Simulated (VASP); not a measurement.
# YRh (Pm-3m) in VASP: notebook, part 2 of 2

VASP 6.6.1. The steps go on from the part before.

## 3. Single point, r2SCAN (19.56 Å³/atom)

This run uses another cell than the first one, of 19.56 Å³/atom.

File POSCAR:

```
YRh
1.0
    3.3949104997      0.0000000000      0.0000000000
    0.0000000000      3.3949104997      0.0000000000
    0.0000000000      0.0000000000      3.3949104997
Y Rh
1 1
Direct
    0.5000000000      0.5000000000      0.5000000000
    0.0000000000      0.0000000000      0.0000000000
```

File INCAR.step1:

```
ALGO = Normal
EDIFF = 1E-4
ENCUT = 520
GGA = PE
ISMEAR = -1
LASPH = True
LCHARG = False
LREAL = False
LWAVE = True
NBANDS = 20
NELM = 100
PREC = Accurate
SIGMA = 0.08
```

File INCAR.step2:

```
ALGO = Normal
EDIFF = 1E-6
ENCUT = 520
ISIF = 2
ISMEAR = -1
ISTART = 1
LASPH = True
LCHARG = False
LMIXTAU = True
LREAL = False
LWAVE = False
METAGGA = R2SCAN
NBANDS = 20
NELM = 100
PREC = Accurate
SIGMA = 0.08
```

File KPOINTS:

```
k-points
0
Gamma
  12 12 12
```

Potentials or basis: VASP PAW PBE potentials, release 64 (Y_sv, Rh_pv).

Command:

```bash
cat potpaw_PBE.64/Y_sv/POTCAR potpaw_PBE.64/Rh_pv/POTCAR > POTCAR
cp INCAR.step1 INCAR
mpirun -np 1 vasp_std > vasp.out
cp INCAR.step2 INCAR
mpirun -np 1 vasp_std > vasp.out
```

OUTCAR:

```text
EDIFF = 1E-6
   ENCUT = 520
   ISIF = 2
   ISMEAR = -1
   ISTART = 1
   LASPH = True
   LREAL = False
   METAGGA = R2SCAN
   NELM = 100
   PREC = Accurate

 ion  position               nearest neighbor table
   1  0.500  0.500  0.500-   2 2.94   2 2.94   2 2.94   2 2.94   2 2.94   2 2.94   2 2.94   2 2.94

   2  0.000  0.000  0.000-   1 2.94   1 2.94   1 2.94   1 2.94   1 2.94   1 2.94   1 2.94   1 2.94

  LATTYP: Found a simple cubic cell.
 ALAT       =     3.3949104997

  Lattice vectors:

 A1 = (   3.3949104997,   0.0000000000,   0.0000000000)
 A2 = (   0.0000000000,   3.3949104997,   0.0000000000)
 A3 = (   0.0000000000,   0.0000000000,   3.3949104997)

Analysis of symmetry for initial positions (statically):
=====================================================================
 Subroutine PRICEL returns:
 Original cell was already a primitive cell.

 Routine SETGRP: Setting up the symmetry group for a
 simple cubic supercell.

 Subroutine GETGRP returns: Found 48 space group operations
 (whereof 48 operations were pure point group operations)
 out of a pool of 48 trial point group operations.

The static configuration has the point symmetry O_h .

Analysis of symmetry for dynamics (positions and initial velocities):
=====================================================================
 Subroutine PRICEL returns:
 Original cell was already a primitive cell.

 Routine SETGRP: Setting up the symmetry group for a
 simple cubic supercell.

 Subroutine GETGRP returns: Found 48 space group operations
 (whereof 48 operations were pure point group operations)
 out of a pool of 48 trial point group operations.

The dynamic configuration has the point symmetry O_h .

 Subroutine INISYM returns: Found 48 space group operations
 (whereof 48 operations are pure point group operations),
 and found     1 'primitive' translations

----------------------------------------------------------------------------------------

                                     Primitive cell

  volume of cell :      39.1278

  direct lattice vectors                    reciprocal lattice vectors
     3.394910500  0.000000000  0.000000000     0.294558575  0.000000000  0.000000000
     0.000000000  3.394910500  0.000000000     0.000000000  0.294558575  0.000000000
     0.000000000  0.000000000  3.394910500     0.000000000  0.000000000  0.294558575

  length of vectors
     3.394910500  3.394910500  3.394910500     0.294558575  0.294558575  0.294558575

  position of ions in fractional coordinates (direct lattice)
     0.500000000  0.500000000  0.500000000
     0.000000000  0.000000000  0.000000000

  ion indices of the primitive-cell ions
   primitive index   ion index
                 1           1
                 2           2

----------------------------------------------------------------------------------------

 KPOINTS: k-points

Automatic generation of k-mesh.
 Grid dimensions read from file:
 generate k-points for:   12   12   12

 Generating k-lattice:

  Cartesian coordinates                     Fractional coordinates (reciprocal lattice)
     0.024546548  0.000000000  0.000000000     0.083333333  0.000000000  0.000000000
     0.000000000  0.024546548  0.000000000     0.000000000  0.083333333  0.000000000
     0.000000000  0.000000000  0.024546548     0.000000000  0.000000000  0.083333333

  Length of vectors
     0.024546548  0.024546548  0.024546548

  Shift w.r.t. Gamma in fractional coordinates (k-lattice)
     0.000000000  0.000000000  0.000000000

 Subroutine IBZKPT returns following result:
 ===========================================

 Found     84 irreducible k-points:

 Following reciprocal coordinates:
            Coordinates               Weight
  0.000000  0.000000  0.000000      1.000000
  0.083333  0.000000  0.000000      6.000000
  0.166667  0.000000  0.000000      6.000000
  0.250000  0.000000  0.000000      6.000000
  0.333333  0.000000  0.000000      6.000000
  0.416667  0.000000  0.000000      6.000000
[... 16 lines left out ...]
  0.333333  0.333333  0.000000     12.000000
  0.416667  0.333333  0.000000     24.000000
 [... further k-points ...]
   k-points           NKPTS =     84   k-points in BZ     NKDIM =     84   number of bands    NBANDS=     20
   number of dos      NEDOS =    301   number of ions     NIONS =      2
   total plane-waves  NPLWV =  21952
   dimension x,y,z NGX =    28 NGY =   28 NGZ =   28
   dimension x,y,z NGXF=    56 NGYF=   56 NGZF=   56
   ions per type =               1   1
   NGX,Y,Z   is equivalent  to a cutoff of  13.71, 13.71, 13.71 a.u.
   NGXF,Y,Z  is equivalent  to a cutoff of  27.42, 27.42, 27.42 a.u.
 SYSTEM =  unknown system
   PREC   = accura    normal or accurate (medium, high low for compatibility)
   ISTART =      1    job   : 0-new  1-cont  2-samecut
   ICHARG =      0    charge: 1-file 2-atom 10-const
   ISPIN  =      1    spin polarized calculation?
   LNONCOLLINEAR =      F non collinear calculations
   LSORBIT =      F    spin-orbit coupling
   LASPH  =      T    aspherical Exc in radial PAW
   ENCUT  =  520.0 eV  38.22 Ry    6.18 a.u.   6.31  6.31  6.31*2*pi/ulx,y,z
   NELM   =    100;   NELMIN=  2; NELMDL=  0     # of ELM steps
   EDIFF  = 0.1E-05   stopping-criterion for ELM
   LREAL  =      F    real-space projection
   EDIFFG = 0.1E-04   stopping-criterion for IOM
   NSW    =      0    number of steps for IOM
   IBRION =     -1    ionic relax: 0-MD 1-quasi-New 2-CG
   NFREE  =      0    steps in history (QN), initial steepest desc. (CG)
   ISIF   =      2    stress and relaxation
   ISYM   =      2    0-nonsym 1-usesym 2-fastsym
   POTIM  = 0.5000    time-step for ionic-motion
   TEBEG  =    0.0;   TEEND  =   0.0 temperature during run
   PSTRESS=    0.0 pullay stress
   NELECT =      26.0000    total number of electrons
   NUPDOWN=      -1.0000    fix difference up-down
   EMIN   =  10.00;   EMAX   =-10.00  energy-range for DOS
   EFERMI =   0.00;   METHOD = LEGACY
   ISMEAR =    -1;   SIGMA  =   0.08  broadening in eV -4-tet -1-fermi 0-gaus
   EFERMI_NEDOS =   21; number of points for ismear=-14 and -15
   IALGO  =     38    algorithm
   IMIX   =      4    mixing-type and parameters
     AMIX     =   0.40;   BMIX     =  1.00
     AMIX_MAG =   1.60;   BMIX_MAG =  1.00
  volume/ion in A,a.u.               =      19.56       132.02
  Fermi-wavevector in a.u.,A,eV,Ry     =   1.428579  2.699623 27.767289  2.040838
  Thomas-Fermi vector in A             =   2.548626
   LORBIT       =      0    0 simple, 1 ext, 2 COOP (PROOUT), +10 PAW based schemes
   METAGGA = R2SCAN    functional components
   LHFCALC =     F    Hartree Fock is set to
   AEXX    =    0.0000 exact exchange contribution
   IVDW    =     0    specifies the selected vdW correction
   LEPSILON=     F    determine dielectric tensor
   LRPA    =     F    only Hartree local field effects (RPA)
 non-spin polarized calculation
  energy-cutoff  :      520.00
  volume of cell :       39.13
 maximum number of plane-waves:      1074
 NGX is ok and might be reduce to    28
   NGX = 13   NGY = 13   NGZ = 13

 number of electron      26.0000003 magnetization

 Free energy of the ion-electron system (eV)
  ---------------------------------------------------
  ext. energy  EPLUGINS =         0.00000000
  ---------------------------------------------------
  free energy    TOTEN  =       -46.21448692 eV

  energy without entropy =      -46.19218596  energy(sigma->0) =      -46.20333644

 E-fermi :   6.8643     XC(G=0): -12.5962

 val. band max:        6.8133009723   @ k =   0.5000   0.3333   0.2500
 cond. band min:       6.8826655205   @ k =   0.5000   0.2500   0.2500
 fundamental gap:      0.0693645482
 Fermi energy:         6.8642767508

 k-point     1 :       0.0000    0.0000    0.0000
  band No.  band energies     occupation
      1     -40.5506      2.00000
      2     -40.5506      2.00000
      3     -40.5506      2.00000
      4     -36.8469      2.00000
      5     -15.9912      2.00000
      6     -15.9912      2.00000
[... 12 lines left out ...]
     19      15.2420      0.00000
     20      15.2420      0.00000
[... 507 lines left out ...]
 k-point    24 :       0.4167    0.3333    0.0000
  band No.  band energies     occupation
      1     -40.5848      2.00000
      2     -40.5755      2.00000
      3     -40.5451      2.00000
      4     -36.7648      2.00000
      5     -16.4497      2.00000
      6     -16.3384      2.00000
[... 12 lines left out ...]
     19      13.9387      0.00000
     20      17.9364      0.00000

 [... further k-points ...]

------------------------ aborting loop because EDIFF is reached ----------------------------------------

  FORCE on cell =-STRESS in cart. coord.  units (eV):
  Direction    XX          YY          ZZ          XY          YZ          ZX
  --------------------------------------------------------------------------------------
  -------------------------------------------------------------------------------------
  Total        0.6326056      0.6326056      0.6326056     -0.0000000      0.0000000      0.0000000
  in kB       25.9035119     25.9035119     25.9035119     -0.0000000      0.0000000      0.0000000
  external PRESSURE =      25.9035119 kB  Pullay stress =       0.0000000 kB

 VOLUME and BASIS-vectors are now :
 -----------------------------------------------------------------------------
  energy-cutoff  :      520.00
  volume of cell :       39.13
      direct lattice vectors                 reciprocal lattice vectors
     3.394910500  0.000000000  0.000000000     0.294558575  0.000000000  0.000000000
     0.000000000  3.394910500  0.000000000     0.000000000  0.294558575  0.000000000
     0.000000000  0.000000000  3.394910500     0.000000000  0.000000000  0.294558575

 POSITION                                       TOTAL-FORCE (eV/Angst)
 -----------------------------------------------------------------------------------
      1.69746      1.69746      1.69746         0.000000      0.000000      0.000000
      0.00000      0.00000      0.00000         0.000000      0.000000      0.000000
 -----------------------------------------------------------------------------------
    total drift:                               -0.000000      0.000000      0.000000

  FREE ENERGIE OF THE ION-ELECTRON SYSTEM (eV)
  ---------------------------------------------------
  free  energy   TOTEN  =       -46.2144869244 eV

  energy  without entropy=      -46.1921859588  energy(sigma->0) =      -46.20333644
```

OSZICAR.step1:

```text
N       E                     dE             d eps       ncg     rms          rms(c)
DAV:   1     0.201859402157E+03    0.20186E+03   -0.14882E+04  3368   0.133E+03
DAV:   2    -0.783405069145E+01   -0.20969E+03   -0.20457E+03  3660   0.374E+02
DAV:   3    -0.156564724659E+02   -0.78224E+01   -0.77327E+01  5304   0.621E+01
DAV:   4    -0.158480122096E+02   -0.19154E+00   -0.19088E+00  4048   0.695E+00
DAV:   5    -0.158525381537E+02   -0.45259E-02   -0.45253E-02  4348   0.843E-01    0.358E+01
DAV:   6    -0.154361229095E+02    0.41642E+00   -0.48553E-01  3964   0.503E+00    0.236E+01
DAV:   7    -0.154049485387E+02    0.31174E-01   -0.11059E+00  4280   0.819E+00    0.302E+00
DAV:   8    -0.153759868209E+02    0.28962E-01   -0.55128E-01  3812   0.445E+00    0.307E+00
DAV:   9    -0.153556877331E+02    0.20299E-01   -0.13313E-01  3708   0.175E+00    0.314E-01
DAV:  10    -0.153554304592E+02    0.25727E-03   -0.49322E-03  3784   0.415E-01    0.739E-02
DAV:  11    -0.153553963532E+02    0.34106E-04   -0.26700E-04  2616   0.109E-01
   1 F= -.15355396E+02 E0= -.15343612E+02  d E =-.235689E-01
```

Run time: 2.7 min. Hardware: 1 thread of Intel Xeon Platinum 8488C (Sapphire Rapids), shared host; peak memory 0.23 GiB.

Results:

| Item | Value |
| --- | --- |
| Free energy | -46.2145 eV |
| Pressure | 2.6 GPa |
| Band gap on the k mesh | zero (bands 13 and 14 overlap by 0.95 eV) |

Caveat: the PAW data sets were made with another functional, which shifts forces and pressure a little.
